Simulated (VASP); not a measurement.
# Zr3Ag (Pm-3m) in VASP: further runs

The runs below take Zr3Ag through single point, relaxation of cell and atoms, with PBEsol+D3(BJ), LDA, BLYP+D3(BJ).

Program: VASP 6.6.1. These are calculated values, not measurements. Logs are shortened: lines on timing, memory, paths and dates and some standing lists are left out, and cuts for length are marked.

## 1. The cell of the first run

It takes space group Pm-3m (No. 221, cubic). Conventional cell: a = 4.275 Å, b = 4.275 Å, c = 4.275 Å, α = 90.00°, β = 90.00°, γ = 90.00°. Within 4.0 Å of Zr (site symmetry 4/mmm) lie 8 Zr at 3.02 Å and 4 Ag at 3.02 Å. Ag (site symmetry m-3m) has 12 Zr at 3.02 Å within 4.0 Å.

## 2. Single point, PBEsol+D3(BJ)

INCAR reads:

```
SYSTEM = Zr3Ag
  ALGO = Normal
  EDIFF = 1E-6
  ENCUT = 520
  GGA = PS
  ISIF = 2
  ISMEAR = 0
  IVDW = 12
  LASPH = .TRUE.
  LCHARG = .FALSE.
  LREAL = .FALSE.
  LWAVE = .FALSE.
  NBANDS = 32
  NELM = 80
  PREC = Accurate
  SIGMA = 0.1
```

KPOINTS reads:

```
k-points
0
G
  5 5 5
  0 0 0
```

POSCAR reads:

```
Zr3Ag
1.0
    4.2753859954      0.0000000000      0.0000000000
    0.0000000000      4.2753859954      0.0000000000
    0.0000000000      0.0000000000      4.2753859954
Zr Ag
3 1
Direct
    0.5000000000      0.5000000000      0.0000000000
    0.0000000000      0.5000000000      0.5000000000
    0.5000000000      0.0000000000      0.5000000000
    0.0000000000      0.0000000000      0.0000000000
```

Potentials or basis: VASP PAW PBE potentials, release 64 (Zr_sv, Ag).

Started as:

```sh
> cat potpaw_PBE.64/Zr_sv/POTCAR potpaw_PBE.64/Ag/POTCAR > POTCAR
> mpirun -np 1 vasp_std > vasp.out
```

OUTCAR:

```text
SYSTEM = Zr3Ag
   EDIFF = 1E-6
   ENCUT = 520
   GGA = PS
   ISIF = 2
   ISMEAR = 0
   IVDW = 12
   LASPH = .TRUE.
   LREAL = .FALSE.
   NELM = 80
   PREC = Accurate
 IVDW          = 12

 ion  position               nearest neighbor table
   1  0.500  0.500  0.000-   2 3.02   3 3.02   4 3.02   2 3.02   3 3.02   3 3.02   4 3.02   3 3.02
                             2 3.02   4 3.02   2 3.02   4 3.02
   2  0.000  0.500  0.500-   1 3.02   3 3.02   4 3.02   1 3.02   4 3.02   3 3.02   4 3.02   4 3.02
                             1 3.02   3 3.02   1 3.02   3 3.02
   3  0.500  0.000  0.500-   1 3.02   2 3.02   4 3.02   1 3.02   4 3.02   1 3.02   2 3.02   1 3.02
                             2 3.02   4 3.02   4 3.02   2 3.02
   4  0.000  0.000  0.000-   1 3.02   2 3.02   3 3.02   2 3.02   3 3.02   1 3.02   2 3.02   2 3.02
                             1 3.02   3 3.02   3 3.02   1 3.02

  LATTYP: Found a simple cubic cell.
 ALAT       =     4.2753859954

  Lattice vectors:

 A1 = (   4.2753859954,   0.0000000000,   0.0000000000)
 A2 = (   0.0000000000,   4.2753859954,   0.0000000000)
 A3 = (   0.0000000000,   0.0000000000,   4.2753859954)

Analysis of symmetry for initial positions (statically):
=====================================================================
 Subroutine PRICEL returns:
 Original cell was already a primitive cell.

 Routine SETGRP: Setting up the symmetry group for a
 simple cubic supercell.

 Subroutine GETGRP returns: Found 48 space group operations
[... 9 lines left out ...]

 Routine SETGRP: Setting up the symmetry group for a
 simple cubic supercell.

 Subroutine GETGRP returns: Found 48 space group operations
[... 11 lines left out ...]
                                     Primitive cell

  volume of cell :      78.1495

  direct lattice vectors                    reciprocal lattice vectors
     4.275385995  0.000000000  0.000000000     0.233897010  0.000000000  0.000000000
     0.000000000  4.275385995  0.000000000     0.000000000  0.233897010  0.000000000
     0.000000000  0.000000000  4.275385995     0.000000000  0.000000000  0.233897010

  length of vectors
     4.275385995  4.275385995  4.275385995     0.233897010  0.233897010  0.233897010

  position of ions in fractional coordinates (direct lattice)
     0.500000000  0.500000000  0.000000000
     0.000000000  0.500000000  0.500000000
     0.500000000  0.000000000  0.500000000
     0.000000000  0.000000000  0.000000000

  ion indices of the primitive-cell ions
   primitive index   ion index
                 1           1
[... 58 lines left out ...]
   ENCUT  =  520.0 eV  38.22 Ry    6.18 a.u.   7.95  7.95  7.95*2*pi/ulx,y,z
   NELM   =     80;   NELMIN=  2; NELMDL= -5     # of ELM steps
   EDIFF  = 0.1E-05   stopping-criterion for ELM
   LREAL  =      F    real-space projection
   EDIFFG = 0.1E-04   stopping-criterion for IOM
   NSW    =      0    number of steps for IOM
   IBRION =     -1    ionic relax: 0-MD 1-quasi-New 2-CG
   NFREE  =      0    steps in history (QN), initial steepest desc. (CG)
   ISIF   =      2    stress and relaxation
   ISYM   =      2    0-nonsym 1-usesym 2-fastsym
   POTIM  = 0.5000    time-step for ionic-motion
   TEBEG  =    0.0;   TEEND  =   0.0 temperature during run
   PSTRESS=    0.0 pullay stress
   NELECT =      47.0000    total number of electrons
   NUPDOWN=      -1.0000    fix difference up-down
   EMIN   =  10.00;   EMAX   =-10.00  energy-range for DOS
   EFERMI =   0.00;   METHOD = LEGACY
   ISMEAR =     0;   SIGMA  =   0.10  broadening in eV -4-tet -1-fermi 0-gaus
   EFERMI_NEDOS =   21; number of points for ismear=-14 and -15
   IALGO  =     38    algorithm
   IMIX   =      4    mixing-type and parameters
     AMIX     =   0.40;   BMIX     =  1.00
     AMIX_MAG =   1.60;   BMIX_MAG =  1.00
  volume/ion in A,a.u.               =      19.54       131.84
  Fermi-wavevector in a.u.,A,eV,Ry     =   1.381864  2.611345 25.980997  1.909549
  Thomas-Fermi vector in A             =   2.506609
   LORBIT       =      0    0 simple, 1 ext, 2 COOP (PROOUT), +10 PAW based schemes
   GGA     = PS    functional components
   LHFCALC =     F    Hartree Fock is set to
   AEXX    =    0.0000 exact exchange contribution
   IVDW    =    12    specifies the selected vdW correction
   LEPSILON=     F    determine dielectric tensor
   LRPA    =     F    only Hartree local field effects (RPA)
 non-spin polarized calculation
 Gauss-broadening in eV      SIGMA  =   0.10
  energy-cutoff  :      520.00
  volume of cell :       78.15
 maximum number of plane-waves:      2121
 NGX is ok and might be reduce to    32
   NGX = 15   NGY = 15   NGZ = 15

 number of electron      46.9999990 magnetization

 Free energy of the ion-electron system (eV)
  ---------------------------------------------------
  ext. energy  EPLUGINS =         0.00000000
  ---------------------------------------------------
  free energy    TOTEN  =       -30.53025377 eV

  energy without entropy =      -30.50271722  energy(sigma->0) =      -30.51648550

 E-fermi :   9.7368     XC(G=0): -11.9663

 val. band max:        9.7278235690   @ k =   0.4000   0.2000   0.2000
 cond. band min:       9.8603266614   @ k =   0.4000   0.4000   0.4000
 fundamental gap:      0.1325030924
 Fermi energy:         9.7367533980

 k-point     1 :       0.0000    0.0000    0.0000
  band No.  band energies     occupation
      1     -38.5246      2.00000
      2     -38.2421      2.00000
      3     -38.2421      2.00000
      4     -17.0494      2.00000
      5     -17.0494      2.00000
      6     -17.0494      2.00000
[... 339 lines left out ...]
     31      13.8877      0.00000
     32      14.0501      0.00000

------------------------ aborting loop because EDIFF is reached ----------------------------------------

 Edisp (eV)   -2.52831

 E8    (eV) :    -1.8236

  FORCE on cell =-STRESS in cart. coord.  units (eV):
  Direction    XX          YY          ZZ          XY          YZ          ZX
  --------------------------------------------------------------------------------------
  -------------------------------------------------------------------------------------
  Total       0.01406     0.01406     0.01406    -0.00000    -0.00000     0.00000
  in kB       0.28827     0.28827     0.28827    -0.00000    -0.00000     0.00000
  external pressure =        0.29 kB  Pullay stress =        0.00 kB

 VOLUME and BASIS-vectors are now :
 -----------------------------------------------------------------------------
  energy-cutoff  :      520.00
  volume of cell :       78.15
      direct lattice vectors                 reciprocal lattice vectors
     4.275385995  0.000000000  0.000000000     0.233897010  0.000000000  0.000000000
     0.000000000  4.275385995  0.000000000     0.000000000  0.233897010  0.000000000
     0.000000000  0.000000000  4.275385995     0.000000000  0.000000000  0.233897010

 POSITION                                       TOTAL-FORCE (eV/Angst)
 -----------------------------------------------------------------------------------
      2.13769      2.13769      0.00000         0.000000      0.000000      0.000000
      0.00000      2.13769      2.13769         0.000000      0.000000      0.000000
      2.13769      0.00000      2.13769         0.000000      0.000000      0.000000
      0.00000      0.00000      0.00000         0.000000      0.000000      0.000000
 -----------------------------------------------------------------------------------
    total drift:                                0.000000     -0.000000     -0.000000

  FREE ENERGIE OF THE ION-ELECTRON SYSTEM (eV)
  ---------------------------------------------------
  free  energy   TOTEN  =       -33.0585634009 eV

  energy  without entropy=      -33.0310268454  energy(sigma->0) =      -33.04479512
```

stdout:

```text
POSCAR found type information on POSCAR ZrAg
 POSCAR found :  2 types and       4 ions
 scaLAPACK will be used
 -----------------------------------------------------------------------------
|                                                                             |
|                                                                             |
|     You enforced a specific xc type in the INCAR file but a different       |
|     I HOPE YOU KNOW WHAT YOU ARE DOING!                                     |
|                                                                             |
 -----------------------------------------------------------------------------

 LDA part: xc-table for (Slater+PW92), standard interpolation
 POSCAR, INCAR and KPOINTS ok, starting setup
 FFT: planning ... GRIDC
 FFT: planning ... GRID_SOFT
 FFT: planning ... GRID
 WAVECAR not read
 entering main loop
```

Wall time 11 s (1 thread of Intel Xeon 6975P-C (Granite Rapids), shared host); peak memory 0.18 GiB.

Results:

| Property | Result |
| --- | --- |
| Free energy | -33.0586 eV |
| Pressure | 0.0 GPa |
| Dispersion energy per atom | -0.632 eV |

Levels at points of the mesh, in eV from the Fermi level:
```
           k point  band 20  band 21  band 22  band 23  band 24  band 25  band 26  band 27  band 28  band 29
(0.00, 0.00, 0.00)    -0.96    -0.96    -0.96    -0.31    -0.31     3.15     3.15     3.15     3.61     3.61
```

Caveat: the PAW data sets were made with another functional, which shifts forces and pressure a little; pairwise dispersion overbinds metals, which lowers pressure and volume.

## 3. Single point, LDA

This run uses another cell than the first one, of 19.82 Å³/atom, 1.015 times its volume.

INCAR reads:

```
PREC = Accurate ; ENCUT = 520
EDIFF = 1E-6 ; ISMEAR = 0
SIGMA = 0.1 ; LREAL = F
LASPH = T ; NELM = 100
ALGO = Normal ; ISIF = 2
LWAVE = F ; LCHARG = F
GGA = CA ; NBANDS = 32
```

KPOINTS reads:

```
regular mesh
0
Gamma
  5 5 5
```

POSCAR reads:

```
Zr3Ag
1.0
    4.2961992752      0.0000000000      0.0000000000
    0.0000000000      4.2961992752      0.0000000000
    0.0000000000      0.0000000000      4.2961992752
Zr Ag
3 1
Direct
    0.5000000000      0.5000000000      0.0000000000
    0.0000000000      0.5000000000      0.5000000000
    0.5000000000      0.0000000000      0.5000000000
    0.0000000000      0.0000000000      0.0000000000
```

Potentials or basis: VASP PAW LDA potentials, release 64 (Zr_sv, Ag).

Started as:

```sh
> cat potpaw_LDA.64/Zr_sv/POTCAR potpaw_LDA.64/Ag/POTCAR > POTCAR
> mpirun -np 1 vasp_std > vasp.out
```

OUTCAR:

```text
PREC = Accurate
   ENCUT = 520
   EDIFF = 1E-6
   ISMEAR = 0
   LREAL = F
   LASPH = T
   NELM = 100
   ISIF = 2
   GGA = CA

 ion  position               nearest neighbor table
   1  0.500  0.500  0.000-   2 3.04   3 3.04   4 3.04   2 3.04   3 3.04   3 3.04   4 3.04   3 3.04
                             2 3.04   4 3.04   2 3.04   4 3.04
   2  0.000  0.500  0.500-   1 3.04   3 3.04   4 3.04   1 3.04   4 3.04   3 3.04   4 3.04   4 3.04
                             1 3.04   3 3.04   1 3.04   3 3.04
   3  0.500  0.000  0.500-   1 3.04   2 3.04   4 3.04   1 3.04   4 3.04   1 3.04   2 3.04   1 3.04
[... 538 lines left out ...]
  --------------------------------------------------------------------------------------
  -------------------------------------------------------------------------------------
  Total        0.0609260      0.0609260      0.0609260     -0.0000000      0.0000000      0.0000000
  in kB        1.2310057      1.2310057      1.2310057     -0.0000000      0.0000000      0.0000000
  external PRESSURE =       1.2310057 kB  Pullay stress =       0.0000000 kB

 VOLUME and BASIS-vectors are now :
 -----------------------------------------------------------------------------
  energy-cutoff  :      520.00
  volume of cell :       79.30
      direct lattice vectors                 reciprocal lattice vectors
     4.296199275  0.000000000  0.000000000     0.232763877  0.000000000  0.000000000
     0.000000000  4.296199275  0.000000000     0.000000000  0.232763877  0.000000000
     0.000000000  0.000000000  4.296199275     0.000000000  0.000000000  0.232763877

 POSITION                                       TOTAL-FORCE (eV/Angst)
 -----------------------------------------------------------------------------------
      2.14810      2.14810      0.00000         0.000000      0.000000      0.000000
      0.00000      2.14810      2.14810         0.000000      0.000000      0.000000
      2.14810      0.00000      2.14810         0.000000      0.000000      0.000000
      0.00000      0.00000      0.00000         0.000000      0.000000      0.000000
 -----------------------------------------------------------------------------------
    total drift:                                0.000000     -0.000000     -0.000000

  FREE ENERGIE OF THE ION-ELECTRON SYSTEM (eV)
  ---------------------------------------------------
  free  energy   TOTEN  =       -31.7869294549 eV

  energy  without entropy=      -31.7582580566  energy(sigma->0) =      -31.77259376
```

OSZICAR:

```text
N       E                     dE             d eps       ncg     rms          rms(c)
DAV:   1     0.450827864262E+03    0.45083E+03   -0.24051E+04   648   0.145E+03
DAV:   2    -0.538132491081E+00   -0.45137E+03   -0.43619E+03   736   0.427E+02
DAV:   3    -0.322629681143E+02   -0.31725E+02   -0.30873E+02  1120   0.876E+01
DAV:   4    -0.337275818630E+02   -0.14646E+01   -0.14622E+01   832   0.186E+01
DAV:   5    -0.337736083139E+02   -0.46026E-01   -0.46023E-01   960   0.294E+00    0.224E+01
DAV:   6    -0.321685599368E+02    0.16050E+01   -0.74933E+00   704   0.200E+01    0.106E+01
DAV:   7    -0.318331511366E+02    0.33541E+00   -0.16886E+00   792   0.858E+00    0.388E+00
DAV:   8    -0.317876586308E+02    0.45493E-01   -0.23394E-01   880   0.283E+00    0.950E-01
DAV:   9    -0.317870648520E+02    0.59378E-03   -0.21749E-02   832   0.105E+00    0.454E-01
DAV:  10    -0.317869345468E+02    0.13031E-03   -0.48066E-03   776   0.558E-01    0.715E-02
DAV:  11    -0.317869256191E+02    0.89277E-05   -0.24988E-04   928   0.918E-02    0.297E-02
DAV:  12    -0.317869301248E+02   -0.45057E-05   -0.10150E-05   832   0.217E-02    0.117E-02
DAV:  13    -0.317869294549E+02    0.66988E-06   -0.24873E-06   664   0.129E-02
   1 F= -.31786929E+02 E0= -.31772594E+02  d E =-.286714E-01
```

stdout:

```text
POSCAR found type information on POSCAR ZrAg
 POSCAR found :  2 types and       4 ions
 scaLAPACK will be used
 LDA part: xc-table for (Slater(with rela. corr.)+CA(PZ))
 , standard interpolation
 POSCAR, INCAR and KPOINTS ok, starting setup
 FFT: planning ... GRIDC
 FFT: planning ... GRID_SOFT
 FFT: planning ... GRID
 WAVECAR not read
 entering main loop
```

Run time: 8.7 s. Hardware: 1 thread of Intel Xeon 6975P-C (Granite Rapids), shared host; peak memory 0.16 GiB.

Results:

```
Free energy : -31.7869 eV
Pressure    : 0.1 GPa
```

## 4. Single point, BLYP+D3(BJ)

This run uses another cell than the first one, of 20.05 Å³/atom, 1.026 times its volume.

INCAR reads:

```
SYSTEM = Zr3Ag
AGGAC = 1.0
AGGAX = 1.0
ALDAC = 0.0
ALDAX = 1.0
ALGO = Normal
EDIFF = 1E-6
ENCUT = 520
GGA = B5
ISIF = 2
ISMEAR = 0
IVDW = 12
LASPH = .True.
LCHARG = .True.
LELF = .True.
LREAL = .False.
LVHAR = .True.
LWAVE = .False.
NBANDS = 32
NELM = 80
PREC = Accurate
SIGMA = 0.1
VDW_A1 = 0.4298
VDW_A2 = 4.2359
VDW_S6 = 1.0
VDW_S8 = 2.6996
```

KPOINTS reads:

```
k-points
0
Gamma
  5 5 5
  0 0 0
```

POSCAR reads:

```
Zr3Ag
1.0
    4.3125855501      0.0000000000      0.0000000000
    0.0000000000      4.3125855501      0.0000000000
    0.0000000000      0.0000000000      4.3125855501
Zr Ag
3 1
Direct
    0.5000000000      0.5000000000      0.0000000000
    0.0000000000      0.5000000000      0.5000000000
    0.5000000000      0.0000000000      0.5000000000
    0.0000000000      0.0000000000      0.0000000000
```

Potentials or basis: VASP PAW PBE potentials, release 64 (Zr_sv, Ag).

Started as:

```sh
> cat potpaw_PBE.64/Zr_sv/POTCAR potpaw_PBE.64/Ag/POTCAR > POTCAR
> mpirun -np 1 vasp_std > vasp.out
```

It took 22 s on 1 thread of Intel Xeon 6975P-C (Granite Rapids), shared host; peak memory 0.19 GiB.

Results (log left out):

```
Free energy                : -29.4003 eV
Pressure                   : 0.2 GPa
Dispersion energy per atom : -1.417 eV
```

Levels at points of the mesh, in eV from the Fermi level:
```
           k point  band 22  band 23  band 24  band 25  band 26  band 27
(0.00, 0.00, 0.00)    -0.99    -0.33    -0.33     3.17     3.17     3.17
```

Caveat: the PAW data sets were made with another functional, which shifts forces and pressure a little; pairwise dispersion overbinds metals, which lowers pressure and volume.

## 5. Relaxation of cell and atoms, LDA

This run uses another cell than the first one, of 21.54 Å³/atom, 1.102 times its volume.

INCAR reads:

```
SYSTEM = Zr3Ag
  ALGO = Normal
  EDIFF = 1E-7
  EDIFFG = -0.02
  ENCUT = 600
  GGA = CA
  IBRION = 2
  ISIF = 3
  ISMEAR = 0
  LASPH = .True.
  LCHARG = .False.
  LREAL = .False.
  LWAVE = .False.
  NELM = 60
  NSW = 60
  PREC = Accurate
  SIGMA = 0.1
```

KPOINTS is that of step 4.

POSCAR reads:

```
Zr3Ag
1.0
    4.4164950000      0.0000000000      0.0000000000
    0.0000000000      4.4164950000      0.0000000000
    0.0000000000      0.0000000000      4.4164950000
Zr Ag
3 1
Direct
    0.5000000000      0.5000000000      0.0000000000
    0.0000000000      0.5000000000      0.5000000000
    0.5000000000      0.0000000000      0.5000000000
    0.0000000000      0.0000000000      0.0000000000
```

Potentials or basis: VASP PAW LDA potentials, release 64 (Zr_sv, Ag).

Started as:

```sh
> cat potpaw_LDA.64/Zr_sv/POTCAR potpaw_LDA.64/Ag/POTCAR > POTCAR
> mpirun -np 1 vasp_std > vasp.out
```

Run time: 32 s. Hardware: 1 thread of Intel Xeon 6975P-C (Granite Rapids), shared host; peak memory 0.19 GiB.

Results (log left out):

| Property | Result |
| --- | --- |
| Free energy | -31.7886 eV |
| Relaxed volume | 19.87 Å³/atom |
| Relaxed cell | a = 4.300 Å, b = 4.300 Å, c = 4.300 Å, α = 90.00°, β = 90.00°, γ = 90.00° |
| Space group after relaxing (to 0.05 Å) | Pm-3m (No. 221) |
| Energy gained by relaxing | 45.0 meV/atom |
| Ionic steps | 3 |
| Pressure after relaxing | -0.1 GPa |

Step by step:
| step | energy change (eV) | largest force (eV/Å) | pressure (GPa) | volume (Å³) |
| --- | --- | --- | --- | --- |
| 1 | 0.0000 | 0.0000 | -8.00 | 86.15 |
| 2 | 0.0056 | 0.0000 | 10.65 | 73.43 |
| 3 | -0.1801 | 0.0000 | -0.12 | 79.49 |

Final structure:
```cif
data_structure
_symmetry_space_group_name_H-M 'P 1'
_symmetry_Int_Tables_number 1
_cell_length_a 4.2997
_cell_length_b 4.2997
_cell_length_c 4.2997
_cell_angle_alpha 90.000
_cell_angle_beta 90.000
_cell_angle_gamma 90.000
_cell_volume 79.49
loop_
_atom_site_label
_atom_site_type_symbol
_atom_site_fract_x
_atom_site_fract_y
_atom_site_fract_z
_atom_site_occupancy
Zr1 Zr 0.50000 0.50000 0.00000 1
Zr2 Zr 0.00000 0.50000 0.50000 1
Zr3 Zr 0.50000 0.00000 0.50000 1
Ag1 Ag 0.00000 0.00000 0.00000 1
```

Levels at points of the mesh, in eV from the Fermi level:
| k point | band 22 | band 23 | band 24 | band 25 | band 26 | band 27 |
| --- | --- | --- | --- | --- | --- | --- |
| (0.00, 0.00, 0.00) | -0.95 | -0.32 | -0.32 | 3.11 | 3.11 | 3.11 |

## 6. Summary

| task | level | potentials or basis | cell | cutoff (eV) | gap on the mesh (eV) | pressure (GPa) |
| --- | --- | --- | --- | --- | --- | --- |
| single point | PBEsol+D3(BJ) | VASP PAW PBE potentials, release 64 (Zr_sv, Ag) | a = 4.275 Å, 4 atoms | 520 | none | 0.0 |
| single point | LDA | VASP PAW LDA potentials, release 64 (Zr_sv, Ag) | a = 4.296 Å, 4 atoms | 520 | none | 0.1 |
| single point | BLYP+D3(BJ) | VASP PAW PBE potentials, release 64 (Zr_sv, Ag) | a = 4.313 Å, 4 atoms | 520 | none | 0.2 |
| relaxation of cell and atoms | LDA | VASP PAW LDA potentials, release 64 (Zr_sv, Ag) | relaxed from a = 4.416 Å, 4 atoms | 600 | none | -0.1 |

Alike in all rows: no spin polarisation; k mesh 5 × 5 × 5; smearing gaussian 0.1 eV.

Caveats: the PAW data sets were made with another functional, which shifts forces and pressure a little (some runs); pairwise dispersion overbinds metals, which lowers pressure and volume (some runs).

Total energies depend on the potentials used, so only differences within one code and one set of settings carry meaning.
